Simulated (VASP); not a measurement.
# Zr3Cd (Pm-3m) in VASP: single point with PBEsol

Aim: the single point of Zr3Cd with PBEsol.

All numbers are computed with VASP 6.6.1; they aren't measurements. Logs are shortened: lines on timing, memory, paths and dates and some standing lists are left out, and cuts for length are marked.

## (1) The cell of the first run

The structure is cubic, space group Pm-3m (No. 221). The conventional cell has a = 4.455 Å, b = 4.455 Å, c = 4.455 Å, α = 90.00°, β = 90.00°, γ = 90.00°. Zr (site symmetry 4/mmm) has 8 Zr at 3.15 Å and 4 Cd at 3.15 Å within 4.1 Å. Within 4.1 Å of Cd (site symmetry m-3m) lie 12 Zr at 3.15 Å.

## (2) Single point, PBEsol

The input, INCAR:

```
  ALGO = Normal
  EDIFF = 1E-6
  ENCUT = 500
  GGA = PS
  GGA_COMPAT = False
  ISIF = 2
  ISMEAR = 0
  LASPH = True
  LCHARG = True
  LELF = True
  LREAL = False
  LVHAR = True
  LWAVE = False
  NBANDS = 32
  NELM = 120
  PREC = Accurate
  SIGMA = 0.15
```

The input, KPOINTS:

```
k-points
0
Gamma
  5 5 5
```

The input, POSCAR:

```
Zr3Cd
1.0
    4.4551734700      0.0000000000      0.0000000000
    0.0000000000      4.4551734700      0.0000000000
    0.0000000000      0.0000000000      4.4551734700
Zr Cd
3 1
Direct
    0.0000000000      0.5000000000      0.5000000000
    0.5000000000      0.0000000000      0.5000000000
    0.5000000000      0.5000000000      0.0000000000
    0.0000000000      0.0000000000      0.0000000000
```

Potentials or basis: VASP PAW PBE potentials, release 64 (Zr_sv, Cd).

Started as:

```
$ cat potpaw_PBE.64/Zr_sv/POTCAR potpaw_PBE.64/Cd/POTCAR > POTCAR
$ mpirun -np 1 vasp_std > vasp.out
```

OUTCAR:

```text
EDIFF = 1E-6
   ENCUT = 500
   GGA = PS
   ISIF = 2
   ISMEAR = 0
   LASPH = True
   LREAL = False
   NELM = 120
   PREC = Accurate

 ion  position               nearest neighbor table
   1  0.000  0.500  0.500-   2 3.15   3 3.15   4 3.15   3 3.15   4 3.15   2 3.15   4 3.15   4 3.15
                             2 3.15   3 3.15   3 3.15   2 3.15
   2  0.500  0.000  0.500-   1 3.15   3 3.15   4 3.15   3 3.15   4 3.15   1 3.15   3 3.15   3 3.15
                             1 3.15   4 3.15   4 3.15   1 3.15
   3  0.500  0.500  0.000-   1 3.15   2 3.15   4 3.15   1 3.15   2 3.15   2 3.15   4 3.15   2 3.15
                             1 3.15   4 3.15   1 3.15   4 3.15
   4  0.000  0.000  0.000-   1 3.15   2 3.15   3 3.15   1 3.15   2 3.15   1 3.15   3 3.15   1 3.15
                             2 3.15   3 3.15   2 3.15   3 3.15

  LATTYP: Found a simple cubic cell.
 ALAT       =     4.4551734700

  Lattice vectors:

 A1 = (   4.4551734700,   0.0000000000,   0.0000000000)
 A2 = (   0.0000000000,   4.4551734700,   0.0000000000)
 A3 = (   0.0000000000,   0.0000000000,   4.4551734700)

Analysis of symmetry for initial positions (statically):
=====================================================================
 Subroutine PRICEL returns:
 Original cell was already a primitive cell.

 Routine SETGRP: Setting up the symmetry group for a
 simple cubic supercell.

 Subroutine GETGRP returns: Found 48 space group operations
 (whereof 48 operations were pure point group operations)
 out of a pool of 48 trial point group operations.

The static configuration has the point symmetry O_h .

Analysis of symmetry for dynamics (positions and initial velocities):
=====================================================================
 Subroutine PRICEL returns:
 Original cell was already a primitive cell.

 Routine SETGRP: Setting up the symmetry group for a
 simple cubic supercell.

 Subroutine GETGRP returns: Found 48 space group operations
 (whereof 48 operations were pure point group operations)
 out of a pool of 48 trial point group operations.

The dynamic configuration has the point symmetry O_h .

 Subroutine INISYM returns: Found 48 space group operations
 (whereof 48 operations are pure point group operations),
 and found     1 'primitive' translations

----------------------------------------------------------------------------------------

                                     Primitive cell

  volume of cell :      88.4288

  direct lattice vectors                    reciprocal lattice vectors
     4.455173470  0.000000000  0.000000000     0.224458151  0.000000000  0.000000000
     0.000000000  4.455173470  0.000000000     0.000000000  0.224458151  0.000000000
     0.000000000  0.000000000  4.455173470     0.000000000  0.000000000  0.224458151

  length of vectors
     4.455173470  4.455173470  4.455173470     0.224458151  0.224458151  0.224458151

  position of ions in fractional coordinates (direct lattice)
     0.000000000  0.500000000  0.500000000
     0.500000000  0.000000000  0.500000000
     0.500000000  0.500000000  0.000000000
     0.000000000  0.000000000  0.000000000

  ion indices of the primitive-cell ions
   primitive index   ion index
                 1           1
                 2           2
                 3           3
                 4           4

----------------------------------------------------------------------------------------

 KPOINTS: k-points

Automatic generation of k-mesh.
 Grid dimensions read from file:
 generate k-points for:    5    5    5

 Generating k-lattice:

  Cartesian coordinates                     Fractional coordinates (reciprocal lattice)
     0.044891630  0.000000000  0.000000000     0.200000000  0.000000000  0.000000000
     0.000000000  0.044891630  0.000000000     0.000000000  0.200000000  0.000000000
     0.000000000  0.000000000  0.044891630     0.000000000  0.000000000  0.200000000

  Length of vectors
     0.044891630  0.044891630  0.044891630

  Shift w.r.t. Gamma in fractional coordinates (k-lattice)
     0.000000000  0.000000000  0.000000000

 Subroutine IBZKPT returns following result:
 ===========================================

 Found     10 irreducible k-points:

 Following reciprocal coordinates:
            Coordinates               Weight
  0.000000  0.000000  0.000000      1.000000
  0.200000  0.000000  0.000000      6.000000
  0.400000  0.000000  0.000000      6.000000
  0.200000  0.200000  0.000000     12.000000
  0.400000  0.200000  0.000000     24.000000
  0.400000  0.400000  0.000000     12.000000
  0.200000  0.200000  0.200000      8.000000
  0.400000  0.200000  0.200000     24.000000
  0.400000  0.400000  0.200000     24.000000
  0.400000  0.400000  0.400000      8.000000
   k-points           NKPTS =     10   k-points in BZ     NKDIM =     10   number of bands    NBANDS=     32
   number of dos      NEDOS =    301   number of ions     NIONS =      4
   total plane-waves  NPLWV =  32768
   dimension x,y,z NGX =    32 NGY =   32 NGZ =   32
   dimension x,y,z NGXF=    64 NGYF=   64 NGZF=   64
   ions per type =               3   1
   NGX,Y,Z   is equivalent  to a cutoff of  11.94, 11.94, 11.94 a.u.
   NGXF,Y,Z  is equivalent  to a cutoff of  23.88, 23.88, 23.88 a.u.
 SYSTEM =  unknown system
   PREC   = accura    normal or accurate (medium, high low for compatibility)
   ISTART =      0    job   : 0-new  1-cont  2-samecut
   ICHARG =      2    charge: 1-file 2-atom 10-const
   ISPIN  =      1    spin polarized calculation?
   LNONCOLLINEAR =      F non collinear calculations
   LSORBIT =      F    spin-orbit coupling
   LASPH  =      T    aspherical Exc in radial PAW
   ENCUT  =  500.0 eV  36.75 Ry    6.06 a.u.   8.12  8.12  8.12*2*pi/ulx,y,z
   NELM   =    120;   NELMIN=  2; NELMDL= -5     # of ELM steps
   EDIFF  = 0.1E-05   stopping-criterion for ELM
   LREAL  =      F    real-space projection
   EDIFFG = 0.1E-04   stopping-criterion for IOM
   NSW    =      0    number of steps for IOM
   IBRION =     -1    ionic relax: 0-MD 1-quasi-New 2-CG
   NFREE  =      0    steps in history (QN), initial steepest desc. (CG)
   ISIF   =      2    stress and relaxation
   ISYM   =      2    0-nonsym 1-usesym 2-fastsym
   POTIM  = 0.5000    time-step for ionic-motion
   TEBEG  =    0.0;   TEEND  =   0.0 temperature during run
   PSTRESS=    0.0 pullay stress
   NELECT =      48.0000    total number of electrons
   NUPDOWN=      -1.0000    fix difference up-down
   EMIN   =  10.00;   EMAX   =-10.00  energy-range for DOS
   EFERMI =   0.00;   METHOD = LEGACY
   ISMEAR =     0;   SIGMA  =   0.15  broadening in eV -4-tet -1-fermi 0-gaus
   EFERMI_NEDOS =   21; number of points for ismear=-14 and -15
   IALGO  =     38    algorithm
   IMIX   =      4    mixing-type and parameters
     AMIX     =   0.40;   BMIX     =  1.00
     AMIX_MAG =   1.60;   BMIX_MAG =  1.00
  volume/ion in A,a.u.               =      22.11       149.19
  Fermi-wavevector in a.u.,A,eV,Ry     =   1.335439  2.523613 24.264583  1.783397
  Thomas-Fermi vector in A             =   2.464143
   LORBIT       =      0    0 simple, 1 ext, 2 COOP (PROOUT), +10 PAW based schemes
   GGA     = PS    functional components
   LHFCALC =     F    Hartree Fock is set to
   AEXX    =    0.0000 exact exchange contribution
   IVDW    =     0    specifies the selected vdW correction
   LEPSILON=     F    determine dielectric tensor
   LRPA    =     F    only Hartree local field effects (RPA)
 non-spin polarized calculation
 Gauss-broadening in eV      SIGMA  =   0.15
  energy-cutoff  :      500.00
  volume of cell :       88.43
 maximum number of plane-waves:      2264
   NGX = 17   NGY = 17   NGZ = 17

 number of electron      48.0000005 magnetization

 Free energy of the ion-electron system (eV)
  ---------------------------------------------------
  ext. energy  EPLUGINS =         0.00000000
  ---------------------------------------------------
  free energy    TOTEN  =       -28.90626553 eV

  energy without entropy =      -28.87153584  energy(sigma->0) =      -28.88890069

 E-fermi :   7.3961     XC(G=0): -11.3767

 val. band max:        7.3215109027   @ k =   0.4000   0.4000   0.0000
 cond. band min:       7.4963874177   @ k =   0.2000   0.2000   0.2000
 fundamental gap:      0.1748765150
 Fermi energy:         7.3961250700

 k-point     1 :       0.0000    0.0000    0.0000
  band No.  band energies     occupation
      1     -41.1133      2.00000
      2     -40.9409      2.00000
      3     -40.9409      2.00000
      4     -19.4741      2.00000
      5     -19.4741      2.00000
      6     -19.4741      2.00000
[... 24 lines left out ...]
     31      11.8022      0.00000
     32      11.8022      0.00000

 k-point     2 :       0.2000    0.0000    0.0000
  band No.  band energies     occupation
      1     -41.0989      2.00000
      2     -40.9554      2.00000
      3     -40.9407      2.00000
      4     -19.4350      2.00000
      5     -19.4350      2.00000
      6     -19.4138      2.00000
[... 24 lines left out ...]
     31      11.0607      0.00000
     32      11.7218      0.00000

 k-point     3 :       0.4000    0.0000    0.0000
  band No.  band energies     occupation
      1     -41.0653      2.00000
      2     -40.9890      2.00000
      3     -40.9404      2.00000
      4     -19.3524      2.00000
      5     -19.3524      2.00000
      6     -19.2539      2.00000
[... 24 lines left out ...]
     31      10.2059      0.00000
     32      10.5059      0.00000

 k-point     4 :       0.2000    0.2000    0.0000
  band No.  band energies     occupation
      1     -41.0856      2.00000
      2     -40.9606      2.00000
      3     -40.9485      2.00000
      4     -19.4596      2.00000
      5     -19.3945      2.00000
      6     -19.3135      2.00000
[... 164 lines left out ...]
     31      10.5189      0.00000
     32      10.9649      0.00000

 k-point     9 :       0.4000    0.4000    0.2000
  band No.  band energies     occupation
      1     -41.0211      2.00000
      2     -40.9922      2.00000
      3     -40.9799      2.00000
      4     -19.5271      2.00000
      5     -19.4048      2.00000
      6     -19.2922      2.00000
[... 24 lines left out ...]
     31      10.4333      0.00000
     32      10.8538      0.00000

 k-point    10 :       0.4000    0.4000    0.4000
  band No.  band energies     occupation
      1     -41.0084      2.00000
      2     -40.9919      2.00000
      3     -40.9919      2.00000
      4     -19.6468      2.00000
      5     -19.4078      2.00000
      6     -19.4023      2.00000
[... 24 lines left out ...]
     31      10.5441      0.00000
     32      10.9261      0.00000

------------------------ aborting loop because EDIFF is reached ----------------------------------------

  FORCE on cell =-STRESS in cart. coord.  units (eV):
  Direction    XX          YY          ZZ          XY          YZ          ZX
  --------------------------------------------------------------------------------------
  -------------------------------------------------------------------------------------
  Total       -2.1916121     -2.1916121     -2.1916121      0.0000000     -0.0000000      0.0000000
  in kB      -39.7082193    -39.7082193    -39.7082193      0.0000000     -0.0000000      0.0000000
  external PRESSURE =     -39.7082193 kB  Pullay stress =       0.0000000 kB

 VOLUME and BASIS-vectors are now :
 -----------------------------------------------------------------------------
  energy-cutoff  :      500.00
  volume of cell :       88.43
      direct lattice vectors                 reciprocal lattice vectors
     4.455173470  0.000000000  0.000000000     0.224458151  0.000000000  0.000000000
     0.000000000  4.455173470  0.000000000     0.000000000  0.224458151  0.000000000
     0.000000000  0.000000000  4.455173470     0.000000000  0.000000000  0.224458151

 POSITION                                       TOTAL-FORCE (eV/Angst)
 -----------------------------------------------------------------------------------
      0.00000      2.22759      2.22759         0.000000      0.000000      0.000000
      2.22759      0.00000      2.22759         0.000000      0.000000      0.000000
      2.22759      2.22759      0.00000         0.000000      0.000000      0.000000
      0.00000      0.00000      0.00000         0.000000      0.000000      0.000000
 -----------------------------------------------------------------------------------
    total drift:                                0.000000     -0.000000     -0.000000

  FREE ENERGIE OF THE ION-ELECTRON SYSTEM (eV)
  ---------------------------------------------------
  free  energy   TOTEN  =       -28.9062655338 eV

  energy  without entropy=      -28.8715358426  energy(sigma->0) =      -28.88890069
```

Wall time 19 s (1 thread of Intel Xeon (Emerald Rapids), shared host); peak memory 0.18 GiB.

What came out:

| Item | Value |
| --- | --- |
| Free energy | -28.9063 eV |
| Pressure | -4.0 GPa |
| Band gap on the k mesh | zero (bands 24 and 25 overlap by 0.24 eV) |

Caveat: the cell stands under tension; the PAW data sets were made with another functional, which shifts forces and pressure a little.

The gap in the log of VASP goes by the Fermi energy; the results here count the filled bands.